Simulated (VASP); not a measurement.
# Rhodium: energy above the fitted minimum against volume, fitted and tested on a withheld row

The database entry behind the starting cell differs from later determinations by our own check (an axis about 0.2 % short against later determinations), so it need not match the best structure at ambient conditions.

System: Rhodium, 1 Rh in the cell, space group Fm-3m. From the study “Rhodium with PBEsol: from relaxation to properties”.

Method: Birch-Murnaghan fit, PBEsol; plane waves and PAW (VASP 6.6.1). Spin-orbit coupling is left out; it would split some degenerate bands. The k-sampling is coarse for a metal, so the Fermi level, pressures and the shape of the cell carry errors. All values are for a static lattice at zero temperature.

The table, with one value held back:

```tsv
volume (Å³/atom)	energy above the fitted minimum (eV/atom)
12.634	0.05900
12.903	0.02706
13.172	0.00783
13.441	0.00013
13.709	?
13.978	0.01457
14.247	0.03425
```

**Question.** What energy above the fitted minimum should the row at volume = 13.709 Å³/atom hold? Fit a suitable law to the other rows.

**Law.** Energy against volume follows the Birch–Murnaghan form, which is a polynomial in the Eulerian strain: third order, a cubic in t = (V/13.441)^(−2/3) − 1. In symbols, E = c0 + c1 t + c2 t² + c3 t³, with energy above the fitted minimum in eV/atom.

**Fit.** Least squares on 6 rows gives c0 = 2.1252e-4, c1 = 0.173483, c2 = 28.506 and c3 = 11.8009.

```tsv
volume (Å³/atom)	t	computed	fit	computed − fit
12.634	0.042143	0.05900	0.059033	-0.000033
12.903	0.027607	0.02706	0.026977	0.000083
13.172	0.013569	0.00783	0.007844	-0.000014
13.441	0	0.00013	0.000213	-0.000083
13.978	-0.025779	0.01457	0.014481	0.000089
14.247	-0.03808	0.03425	0.034292	-0.000042
```

The slope vanishes at t = -0.003049, so the minimum lies at V = 13.441 × (1 + t)^(−3/2) = 13.5 Å³/atom. There B = V d²E/dV² = (4/9)(1 + t)² (d²E/dt²) / V = 298 GPa.

**Prediction.** At volume = 13.709 Å³/atom, t = -0.013076, so the law predicts 0.002791 eV/atom. The computed value is 0.00297 eV/atom, 0.000179 above the prediction. The row lies between fitted rows, so this is an interpolation. The miss is 2.8 times the rms residual of the fit, 0.000064.

Wall times in the study that this comes from, which may hold more runs than are used here (VASP, PBEsol, Rh, 1 atom, cutoff 400 eV), all on 2 MPI ranks of Intel Xeon 6975P-C (Granite Rapids), shared host:

| run | k-mesh | runs | wall time |
| --- | --- | --- | --- |
| cell relaxation | 10×10×10 | 2 | 2.8 to 3.2 s each |
| SCF | 10×10×10 | 3 | 1.8 to 2.2 s each |
| SCF and bands | 10×10×10 | 1 | 4.6 s |
| SCF and DOS | 15×15×15 | 1 | 4.2 s |

[Lines on the potential files, build, host, timing and source positions are cut from VASP's logs without a mark.]

[Logs are printed without paths, hosts, clocks, repeated set-up lines and the standing remarks that a program may print on its own settings, such as how far it seeks lower states.]

[Hosts, paths, dates, database ids (printed as entryN), source tags and the programs' standing remarks are cut or masked in the printed files.]

[A measured line is paired with the nearest computed mode of its activity, which favours agreement.]

[In band tables of VASP the shares of atoms and orbitals are scaled to a sum of 1 inside the atoms' spheres.]
